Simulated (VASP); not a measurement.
# Ba2ZnWO6 (Fm-3m) in VASP: single point with r2SCAN

Aim: the single point of Ba2ZnWO6 with r2SCAN.

Program: VASP 6.6.1. These are calculated values, not measurements. Logs are shortened: lines on timing, memory, paths and dates and some standing lists are left out, and cuts for length are marked.

**1. The cell of the first run**

It takes space group Fm-3m (No. 225, cubic). The conventional cell has a = 8.127 Å, b = 8.127 Å, c = 8.127 Å, α = 90.00°, β = 90.00°, γ = 90.00°. W (site symmetry m-3m) has 6 O at 1.93 Å within 2.6 Å. Ba (site symmetry -43m) has 12 O at 2.88 Å and 4 W at 3.52 Å and 4 Zn at 3.52 Å within 3.8 Å. Zn (site symmetry m-3m) has 6 O at 2.14 Å within 2.8 Å. Within 2.6 Å of O (site symmetry 4mm) lie 1 W at 1.93 Å and 1 Zn at 2.14 Å.

**2. Single point, r2SCAN**

Contents of POSCAR:

```
Ba2ZnWO6
1.0
    0.0000000000      4.0633427913      4.0633427913
    4.0633427913      0.0000000000      4.0633427913
    4.0633427913      4.0633427913      0.0000000000
W Ba Zn O
1 2 1 6
Direct
    0.0000000000      0.0000000000      0.0000000000
    0.2500000000      0.2500000000      0.2500000000
    0.7500000000      0.7500000000      0.7500000000
    0.5000000000      0.5000000000      0.5000000000
    0.7627659697      0.2372340303      0.2372340303
    0.2372340303      0.7627659697      0.2372340303
    0.2372340303      0.7627659697      0.7627659697
    0.7627659697      0.2372340303      0.7627659697
    0.2372340303      0.2372340303      0.7627659697
    0.7627659697      0.7627659697      0.2372340303
```

Contents of INCAR.step1:

```
PREC = Accurate ; ENCUT = 520
ISMEAR = -1 ; SIGMA = 0.1
LREAL = False ; LASPH = True
NELM = 60 ; NBANDS = 52
GGA = PE ; ALGO = Normal
EDIFF = 1E-4 ; LWAVE = True
LCHARG = False
```

Contents of INCAR.step2:

```
PREC = Accurate ; ENCUT = 520
EDIFF = 1E-6 ; ISMEAR = -1
SIGMA = 0.1 ; LREAL = False
LASPH = True ; NELM = 60
ALGO = Normal ; ISIF = 2
LWAVE = False ; LCHARG = False
METAGGA = R2SCAN ; LMIXTAU = True
NBANDS = 52 ; ISTART = 1
```

Contents of KPOINTS:

```
regular mesh
0
Gamma
  6 6 6
```

Potentials or basis: VASP PAW PBE potentials, release 64 (W_sv, Ba_sv, Zn, O).

Run with:

```console
cat potpaw_PBE.64/W_sv/POTCAR potpaw_PBE.64/Ba_sv/POTCAR potpaw_PBE.64/Zn/POTCAR potpaw_PBE.64/O/POTCAR > POTCAR
cp INCAR.step1 INCAR
mpirun -np 1 vasp_std > vasp.out
cp INCAR.step2 INCAR
mpirun -np 1 vasp_std > vasp.out
```

OUTCAR:

```text
PREC = Accurate
   ENCUT = 520
   EDIFF = 1E-6
   ISMEAR = -1
   LREAL = False
   LASPH = True
   NELM = 60
   ISIF = 2
   METAGGA = R2SCAN
   ISTART = 1

 ion  position               nearest neighbor table
   1  0.000  0.000  0.000-   5 1.93   6 1.93   7 1.93   8 1.93   9 1.93  10 1.93   3 3.52   3 3.52
                             2 3.52   3 3.52   3 3.52   2 3.52   2 3.52   2 3.52
   2  0.250  0.250  0.250-  10 2.88  10 2.88   9 2.88   9 2.88   7 2.88   8 2.88   7 2.88   8 2.88
                             5 2.88   5 2.88   6 2.88   6 2.88   1 3.52   4 3.52   1 3.52   1 3.52
   3  0.750  0.750  0.750-  10 2.88  10 2.88   9 2.88   9 2.88   6 2.88   8 2.88   5 2.88   8 2.88
                             7 2.88   6 2.88   7 2.88   5 2.88   1 3.52   4 3.52   4 3.52   1 3.52
   4  0.500  0.500  0.500-   5 2.14   6 2.14   7 2.14   8 2.14   9 2.14  10 2.14   2 3.52   2 3.52
                             2 3.52   3 3.52   2 3.52   3 3.52   3 3.52   3 3.52
   5  0.763  0.237  0.237-   1 1.93   4 2.14   3 2.88   2 2.88   3 2.88   2 2.88
   6  0.237  0.763  0.237-   1 1.93   4 2.14   3 2.88   2 2.88   3 2.88   2 2.88
   7  0.237  0.763  0.763-   1 1.93   4 2.14   3 2.88   3 2.88   2 2.88   2 2.88
   8  0.763  0.237  0.763-   1 1.93   4 2.14   3 2.88   3 2.88   2 2.88   2 2.88
   9  0.237  0.237  0.763-   1 1.93   4 2.14   3 2.88   2 2.88   3 2.88   2 2.88
  10  0.763  0.763  0.237-   1 1.93   4 2.14   3 2.88   3 2.88   2 2.88   2 2.88

  LATTYP: Found a face centered cubic cell.
 ALAT       =     8.1266855826

  Lattice vectors:

 A1 = (   0.0000000000,   4.0633427913,   4.0633427913)
 A2 = (   4.0633427913,   0.0000000000,   4.0633427913)
 A3 = (   4.0633427913,   4.0633427913,   0.0000000000)

Analysis of symmetry for initial positions (statically):
=====================================================================
 Subroutine PRICEL returns:
 Original cell was already a primitive cell.

 Routine SETGRP: Setting up the symmetry group for a
 face centered cubic supercell.

 Subroutine GETGRP returns: Found 48 space group operations
 (whereof 48 operations were pure point group operations)
 out of a pool of 48 trial point group operations.

The static configuration has the point symmetry O_h .

Analysis of symmetry for dynamics (positions and initial velocities):
=====================================================================
 Subroutine PRICEL returns:
 Original cell was already a primitive cell.

 Routine SETGRP: Setting up the symmetry group for a
 face centered cubic supercell.

 Subroutine GETGRP returns: Found 48 space group operations
 (whereof 48 operations were pure point group operations)
 out of a pool of 48 trial point group operations.

The dynamic configuration has the point symmetry O_h .

[... 119 lines left out ...]
   EFERMI =   0.00;   METHOD = LEGACY
   ISMEAR =    -1;   SIGMA  =   0.10  broadening in eV -4-tet -1-fermi 0-gaus
   EFERMI_NEDOS =   21; number of points for ismear=-14 and -15
   IALGO  =     38    algorithm
   IMIX   =      4    mixing-type and parameters
     AMIX     =   0.40;   BMIX     =  1.00
     AMIX_MAG =   1.60;   BMIX_MAG =  1.00
  volume/ion in A,a.u.               =      13.42        90.55
  Fermi-wavevector in a.u.,A,eV,Ry     =   1.389268  2.625336 26.260131  1.930065
  Thomas-Fermi vector in A             =   2.513315
   LORBIT       =      0    0 simple, 1 ext, 2 COOP (PROOUT), +10 PAW based schemes
   METAGGA = R2SCAN    functional components
   LHFCALC =     F    Hartree Fock is set to
   AEXX    =    0.0000 exact exchange contribution
   IVDW    =     0    specifies the selected vdW correction
   LEPSILON=     F    determine dielectric tensor
   LRPA    =     F    only Hartree local field effects (RPA)
 non-spin polarized calculation
  energy-cutoff  :      520.00
  volume of cell :      134.18
 maximum number of plane-waves:      3695
 NGX is ok and might be reduce to    48
   NGX = 21   NGY = 21   NGZ = 21

 number of electron      82.0000003 magnetization

 Free energy of the ion-electron system (eV)
  ---------------------------------------------------
  ext. energy  EPLUGINS =         0.00000000
  ---------------------------------------------------
  free energy    TOTEN  =      -175.70306255 eV

  energy without entropy =     -175.70306250  energy(sigma->0) =     -175.70306253

 E-fermi :   4.3454     XC(G=0): -11.7941

 val. band max:        2.5395011268   @ k =  -0.3333   0.1667   0.0000
 cond. band min:       6.0106396261   @ k =   0.5000   0.5000   0.0000
 fundamental gap:      3.4711384994
 Fermi energy:         4.3453984094

 k-point     1 :       0.0000    0.0000    0.0000
  band No.  band energies     occupation
      1     -73.7317      2.00000
      2     -37.2558      2.00000
      3     -37.2558      2.00000
      4     -37.2558      2.00000
      5     -23.1134      2.00000
      6     -22.8876      2.00000
[... 869 lines left out ...]
     51      11.6546      0.00000
     52      12.3275      0.00000

------------------------ aborting loop because EDIFF is reached ----------------------------------------

  FORCE on cell =-STRESS in cart. coord.  units (eV):
  Direction    XX          YY          ZZ          XY          YZ          ZX
  --------------------------------------------------------------------------------------
  -------------------------------------------------------------------------------------
  Total        1.9939657      1.9939657      1.9939657      0.0000000     -0.0000000      0.0000000
  in kB       23.8093686     23.8093686     23.8093686      0.0000000     -0.0000000      0.0000000
  external PRESSURE =      23.8093686 kB  Pullay stress =       0.0000000 kB

 VOLUME and BASIS-vectors are now :
 -----------------------------------------------------------------------------
  energy-cutoff  :      520.00
  volume of cell :      134.18
      direct lattice vectors                 reciprocal lattice vectors
     0.000000000  4.063342791  4.063342791    -0.123051395  0.123051395  0.123051395
     4.063342791  0.000000000  4.063342791     0.123051395 -0.123051395  0.123051395
     4.063342791  4.063342791  0.000000000     0.123051395  0.123051395 -0.123051395

 POSITION                                       TOTAL-FORCE (eV/Angst)
 -----------------------------------------------------------------------------------
      0.00000      0.00000      0.00000         0.000000      0.000000     -0.000000
      2.03167      2.03167      2.03167         0.000000      0.000000     -0.000000
      6.09501      6.09501      6.09501         0.000000      0.000000     -0.000000
      4.06334      4.06334      4.06334         0.000000      0.000000     -0.000000
      1.92793      4.06334      4.06334         0.201849      0.000000     -0.000000
      4.06334      1.92793      4.06334         0.000000      0.201849     -0.000000
      6.19876      4.06334      4.06334        -0.201849      0.000000     -0.000000
      4.06334      6.19876      4.06334         0.000000     -0.201849     -0.000000
      4.06334      4.06334      1.92793         0.000000      0.000000      0.201849
      4.06334      4.06334      6.19876         0.000000      0.000000     -0.201849
 -----------------------------------------------------------------------------------
    total drift:                               -0.000000     -0.000000     -0.000000

  FREE ENERGIE OF THE ION-ELECTRON SYSTEM (eV)
  ---------------------------------------------------
  free  energy   TOTEN  =      -175.7030625540 eV

  energy  without entropy=     -175.7030624996  energy(sigma->0) =     -175.70306253
```

Wall time 12 min (1 thread of Intel Xeon Platinum 8259CL at 2.50GHz (Skylake/Cascade Lake), shared host); peak memory 0.42 GiB.

Results:

| Item | Value |
| --- | --- |
| Free energy | -175.7031 eV |
| Pressure | 2.4 GPa |
| Largest force | 0.202 eV/Å |
| Band gap on the k mesh | 3.47 eV (least direct gap 3.56 eV) |

Forces in eV/Å, atoms in the order of the input:
```
W    0.000  0.000  0.000
Ba   0.000  0.000  0.000
Ba   0.000  0.000  0.000
Zn   0.000  0.000  0.000
O    0.202  0.000  0.000
O    0.000  0.202  0.000
O   -0.202  0.000  0.000
O    0.000 -0.202  0.000
O    0.000  0.000  0.202
O    0.000  0.000 -0.202
```

Caveat: the PAW data sets were made with another functional, which shifts forces and pressure a little; spin-orbit coupling is left out, which moves the levels of the heavy elements.
